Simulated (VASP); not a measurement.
# BaZn13 (BaZn13 (Fm-3c)) (Fm-3c) in VASP: single point with LDA

Aim: the single point of BaZn13 (BaZn13 (Fm-3c)) with LDA.

Everything below comes from runs of VASP 6.6.1. Logs are shortened: lines on timing, memory, paths and dates and some standing lists are left out, and cuts for length are marked.

**1. The cell of the first run**

The structure is cubic, space group Fm-3c (No. 226). Conventional cell: a = 11.940 Å, b = 11.940 Å, c = 11.940 Å, α = 90.00°, β = 90.00°, γ = 90.00°. Within 4.6 Å of Ba (site symmetry 432) lie 24 Zn at 3.47 Å. Zn (site symmetry m) has 10 Zn at 2.50 to 2.87 Å within 3.3 Å. Zn (site symmetry m-3) has 12 Zn at 2.57 Å within 3.4 Å.

**2. Single point, LDA**

INCAR reads:

```
SYSTEM = BaZn13
ALGO = Normal
EDIFF = 1E-7
ENCUT = 520
ISIF = 2
ISMEAR = -1
KPAR = 4
LASPH = .True.
LCHARG = .False.
LREAL = Auto
LWAVE = .False.
NBANDS = 186
NELM = 60
PREC = Accurate
SIGMA = 0.05
```

KPOINTS reads:

```
k-points
0
Gamma
  6 6 6
  0 0 0
```

POSCAR reads:

```
BaZn13
1.0
    0.0000000000      5.9700370602      5.9700370602
    5.9700370602      0.0000000000      5.9700370602
    5.9700370602      5.9700370602      0.0000000000
Ba Zn
2 26
Direct
    0.2500000000      0.2500000000      0.2500000000
    0.7500000000      0.7500000000      0.7500000000
    0.2012599174      0.7987400826      0.5587644046
    0.0587644046      0.7012599174      0.9412355954
    0.5587644046      0.7987400826      0.4412355954
    0.4412355954      0.7987400826      0.2012599174
    0.2012599174      0.4412355954      0.7987400826
    0.9412355954      0.7012599174      0.2987400826
    0.4412355954      0.2012599174      0.5587644046
    0.0587644046      0.9412355954      0.2987400826
    0.7987400826      0.4412355954      0.5587644046
    0.2987400826      0.7012599174      0.0587644046
    0.7012599174      0.2987400826      0.9412355954
    0.7012599174      0.9412355954      0.0587644046
    0.7012599174      0.0587644046      0.2987400826
    0.5587644046      0.2012599174      0.7987400826
    0.5587644046      0.4412355954      0.2012599174
    0.2987400826      0.9412355954      0.7012599174
    0.2987400826      0.0587644046      0.9412355954
    0.2012599174      0.5587644046      0.4412355954
    0.0587644046      0.2987400826      0.7012599174
    0.4412355954      0.5587644046      0.7987400826
    0.9412355954      0.0587644046      0.7012599174
    0.7987400826      0.5587644046      0.2012599174
    0.9412355954      0.2987400826      0.0587644046
    0.7987400826      0.2012599174      0.4412355954
    0.0000000000      0.0000000000      0.0000000000
    0.5000000000      0.5000000000      0.5000000000
```

Potentials or basis: VASP PAW LDA potentials, release 64 (Ba_sv, Zn).

Command:

```
> cat potpaw_LDA.64/Ba_sv/POTCAR potpaw_LDA.64/Zn/POTCAR > POTCAR
> mpirun -np 4 vasp_std > vasp.out
```

OUTCAR:

```text
SYSTEM = BaZn13
   EDIFF = 1E-7
   ENCUT = 520
   ISIF = 2
   ISMEAR = -1
   LASPH = .True.
   LREAL = Auto
   NELM = 60
   PREC = Accurate

 ion  position               nearest neighbor table
   1  0.250  0.250  0.250-   3 3.47   4 3.47   5 3.47   7 3.47   8 3.47  10 3.47  11 3.47  12 3.47
                            13 3.47  14 3.47  16 3.47  17 3.47  18 3.47  21 3.47  22 3.47  23 3.47
   2  0.750  0.750  0.750-   3 3.47   6 3.47   7 3.47   8 3.47   9 3.47  10 3.47  12 3.47  13 3.47
                            15 3.47  17 3.47  19 3.47  20 3.47  21 3.47  22 3.47  23 3.47  24 3.47
   3  0.201  0.799  0.559-  10 2.50  23 2.50  28 2.57   4 2.65  18 2.65   6 2.66  20 2.66   7 2.66
                             5 2.66  22 2.87   1 3.47   2 3.47
   4  0.059  0.701  0.941-   7 2.50  24 2.50  27 2.57   3 2.65  22 2.65   8 2.66  23 2.66  12 2.66
                            14 2.66  18 2.87   1 3.47   2 3.47
   5  0.559  0.799  0.441-  15 2.50  18 2.50  28 2.57  14 2.65   8 2.65   3 2.66  11 2.66  22 2.66
                             6 2.66  24 2.87   1 3.47   2 3.47
   6  0.441  0.799  0.201-  14 2.50  19 2.50  28 2.57  12 2.65  10 2.65  17 2.66   5 2.66  24 2.66
                             3 2.66  20 2.87   2 3.47   1 3.47
   7  0.201  0.441  0.799-   4 2.50  25 2.50  28 2.57  19 2.65  21 2.65  16 2.66  22 2.66   3 2.66
                            20 2.66   9 2.87   1 3.47   2 3.47
   8  0.941  0.701  0.299-  11 2.50  20 2.50  27 2.57  24 2.65   5 2.65  15 2.66  10 2.66   4 2.66
                            12 2.66  14 2.87   1 3.47   2 3.47
   9  0.441  0.201  0.559-  15 2.50  18 2.50  28 2.57  21 2.65  19 2.65  20 2.66  16 2.66  26 2.66
                            17 2.66   7 2.87   2 3.47   1 3.47
  10  0.059  0.941  0.299-   3 2.50  26 2.50  27 2.57   6 2.65  20 2.65   8 2.66  25 2.66  15 2.66
                            19 2.66  12 2.87   1 3.47   2 3.47
  11  0.799  0.441  0.559-   8 2.50  21 2.50  28 2.57  23 2.65  13 2.65   5 2.66  24 2.66  26 2.66
[... 21 lines left out ...]
  22  0.441  0.559  0.799-  12 2.50  13 2.50  28 2.57  18 2.65   4 2.65   7 2.66  16 2.66  11 2.66
                             5 2.66   3 2.87   1 3.47   2 3.47
  23  0.941  0.059  0.701-   3 2.50  26 2.50  27 2.57  11 2.65  16 2.65  18 2.66  21 2.66  14 2.66
                             4 2.66  13 2.87   1 3.47   2 3.47
  24  0.799  0.559  0.201-   4 2.50  25 2.50  28 2.57   8 2.65  14 2.65  17 2.66  11 2.66  26 2.66
                             6 2.66   5 2.87   1 3.47   2 3.47
  25  0.941  0.299  0.059-   7 2.50  24 2.50  27 2.57  26 2.65  17 2.65  21 2.66  13 2.66  10 2.66
                            19 2.66  15 2.87   2 3.47   1 3.47
  26  0.799  0.201  0.441-  10 2.50  23 2.50  28 2.57  25 2.65  15 2.65  11 2.66  24 2.66   9 2.66
                            16 2.66  17 2.87   1 3.47   2 3.47
  27  0.000  0.000  0.000-   4 2.57   8 2.57  10 2.57  12 2.57  13 2.57  14 2.57  15 2.57  18 2.57
                            19 2.57  21 2.57  23 2.57  25 2.57
  28  0.500  0.500  0.500-   3 2.57   5 2.57   6 2.57   7 2.57   9 2.57  11 2.57  16 2.57  17 2.57
                            20 2.57  22 2.57  24 2.57  26 2.57

  LATTYP: Found a face centered cubic cell.
 ALAT       =    11.9400741204

  Lattice vectors:

 A1 = (   0.0000000000,   5.9700370602,   5.9700370602)
[... 191 lines left out ...]
   IALGO  =     38    algorithm
   IMIX   =      4    mixing-type and parameters
     AMIX     =   0.40;   BMIX     =  1.00
     AMIX_MAG =   1.60;   BMIX_MAG =  1.00
  volume/ion in A,a.u.               =      15.20       102.57
  Fermi-wavevector in a.u.,A,eV,Ry     =   1.507071  2.847952 30.902426  2.271264
  Thomas-Fermi vector in A             =   2.617706
   LORBIT       =      0    0 simple, 1 ext, 2 COOP (PROOUT), +10 PAW based schemes
   GGA     = CA    functional components
   LHFCALC =     F    Hartree Fock is set to
   AEXX    =    0.0000 exact exchange contribution
   IVDW    =     0    specifies the selected vdW correction
   LEPSILON=     F    determine dielectric tensor
   LRPA    =     F    only Hartree local field effects (RPA)
 non-spin polarized calculation
  energy-cutoff  :      520.00
  volume of cell :      425.56
 maximum number of plane-waves:     11575
   NGX = 31   NGY = 31   NGZ = 31

 number of electron     332.0000150 magnetization

 Free energy of the ion-electron system (eV)
  ---------------------------------------------------
  ext. energy  EPLUGINS =         0.00000000
  ---------------------------------------------------
  free energy    TOTEN  =       -58.86385332 eV

  energy without entropy =      -58.82025607  energy(sigma->0) =      -58.84205470

 E-fermi :   3.5039     XC(G=0): -12.0076

 val. band max:        3.4888512178   @ k =  -0.3333   0.1667   0.0000
 cond. band min:       3.5053931657   @ k =  -0.1667   0.1667   0.0000
 fundamental gap:      0.0165419480
 Fermi energy:         3.5038821296

 k-point     1 :       0.0000    0.0000    0.0000
  band No.  band energies     occupation
      1     -23.7531      2.00000
      2     -23.7510      2.00000
      3      -9.3181      2.00000
      4      -9.3181      2.00000
      5      -9.3181      2.00000
      6      -9.2661      2.00000
[... 2885 lines left out ...]
    177       6.2191      0.00000
    178       6.6453      0.00000
 [bands above 178 left out]

------------------------ aborting loop because EDIFF is reached ----------------------------------------

  FORCE on cell =-STRESS in cart. coord.  units (eV):
  Direction    XX          YY          ZZ          XY          YZ          ZX
  --------------------------------------------------------------------------------------
  -------------------------------------------------------------------------------------
  Total        2.0822556      2.0822556      2.0822556      0.0000000     -0.0000000     -0.0000000
  in kB        7.8394129      7.8394129      7.8394129      0.0000000     -0.0000000     -0.0000000
  external PRESSURE =       7.8394129 kB  Pullay stress =       0.0000000 kB

 VOLUME and BASIS-vectors are now :
 -----------------------------------------------------------------------------
  energy-cutoff  :      520.00
  volume of cell :      425.56
      direct lattice vectors                 reciprocal lattice vectors
     0.000000000  5.970037060  5.970037060    -0.083751574  0.083751574  0.083751574
     5.970037060  0.000000000  5.970037060     0.083751574 -0.083751574  0.083751574
     5.970037060  5.970037060  0.000000000     0.083751574  0.083751574 -0.083751574

 POSITION                                       TOTAL-FORCE (eV/Angst)
 -----------------------------------------------------------------------------------
      2.98502      2.98502      2.98502         0.000000     -0.000000      0.000000
      8.95506      8.95506      8.95506         0.000000     -0.000000      0.000000
      8.10435      4.53737      5.97004         0.002804      0.006427      0.000000
      9.80576      5.97004      4.53737        -0.002804     -0.000000      0.006427
      7.40270      5.97004      8.10435        -0.006427     -0.000000      0.002804
      5.97004      3.83572      7.40270         0.000000     -0.002804     -0.006427
[... 20 lines left out ...]
      0.00000      0.00000      0.00000         0.000000     -0.000000      0.000000
      5.97004      5.97004      5.97004         0.000000     -0.000000      0.000000
 -----------------------------------------------------------------------------------
    total drift:                               -0.000000     -0.000000      0.000000

  FREE ENERGIE OF THE ION-ELECTRON SYSTEM (eV)
  ---------------------------------------------------
  free  energy   TOTEN  =       -58.8638533221 eV

  energy  without entropy=      -58.8202560716  energy(sigma->0) =      -58.84205470
```

OSZICAR:

```text
N       E                     dE             d eps       ncg     rms          rms(c)
DAV:   1     0.353077193511E+04    0.35308E+04   -0.14775E+05  5952   0.279E+03
DAV:   2     0.514109329203E+03   -0.30167E+04   -0.29570E+04  5952   0.693E+02
[... 14 lines left out ...]
DAV:  17    -0.588638525371E+02    0.34710E-04   -0.19044E-04  6678   0.244E-01    0.254E-02
DAV:  18    -0.588638586572E+02   -0.61201E-05   -0.36645E-05  6414   0.173E-02    0.345E-02
DAV:  19    -0.588638581355E+02    0.52174E-06   -0.83751E-07  5702   0.633E-03    0.321E-02
DAV:  20    -0.588638564505E+02    0.16849E-05   -0.56326E-07  5344   0.990E-03    0.265E-02
DAV:  21    -0.588638532071E+02    0.32434E-05   -0.11356E-05  6904   0.364E-02    0.464E-03
DAV:  22    -0.588638533665E+02   -0.15937E-06   -0.18718E-06  6266   0.500E-03    0.584E-03
DAV:  23    -0.588638533221E+02    0.44362E-07   -0.48818E-08  3216   0.227E-03
   1 F= -.58863853E+02 E0= -.58842055E+02  d E =-.435973E-01
```

stdout:

```text
POSCAR found type information on POSCAR BaZn
 POSCAR found :  2 types and      28 ions
 scaLAPACK will be used
 LDA part: xc-table for (Slater(with rela. corr.)+CA(PZ))
 , standard interpolation
 POSCAR, INCAR and KPOINTS ok, starting setup
 FFT: planning ... GRIDC
 FFT: planning ... GRID_SOFT
 FFT: planning ... GRID
 WAVECAR not read
 entering main loop
```

It took 31 min on 4 MPI ranks of AMD EPYC 7R43 (Zen 3), shared host; peak memory 0.98 GiB.

What came out:

```
Free energy            : -58.8639 eV
Pressure               : 0.8 GPa
Largest force          : 0.007 eV/Å
Band gap on the k mesh : zero (band 166 reaches 4.13 eV, above the bottom of band 167 at 3.28 eV)
```

Forces in eV/Å, atoms in the order of the input:
```
Ba   0.000  0.000  0.000
Ba   0.000  0.000  0.000
Zn   0.003  0.006  0.000
Zn  -0.003  0.000  0.006
Zn  -0.006  0.000  0.003
Zn   0.000 -0.003 -0.006
Zn  -0.006  0.000 -0.003
Zn   0.000 -0.006 -0.003
Zn   0.006  0.000 -0.003
Zn  -0.006  0.003  0.000
Zn   0.000  0.003 -0.006
Zn   0.006  0.003  0.000
Zn  -0.006 -0.003  0.000
Zn   0.000  0.006 -0.003
Zn   0.003  0.000  0.006
Zn   0.000  0.003  0.006
Zn  -0.003  0.006  0.000
Zn  -0.003  0.000 -0.006
Zn   0.000 -0.006  0.003
Zn   0.000 -0.003  0.006
Zn   0.000  0.006  0.003
Zn   0.003 -0.006  0.000
Zn   0.006 -0.003  0.000
Zn   0.006  0.000  0.003
Zn   0.003  0.000 -0.006
Zn  -0.003 -0.006  0.000
Zn   0.000  0.000  0.000
Zn   0.000  0.000  0.000
```

Caveat: spin-orbit coupling is left out, which moves the levels of the heavy elements.
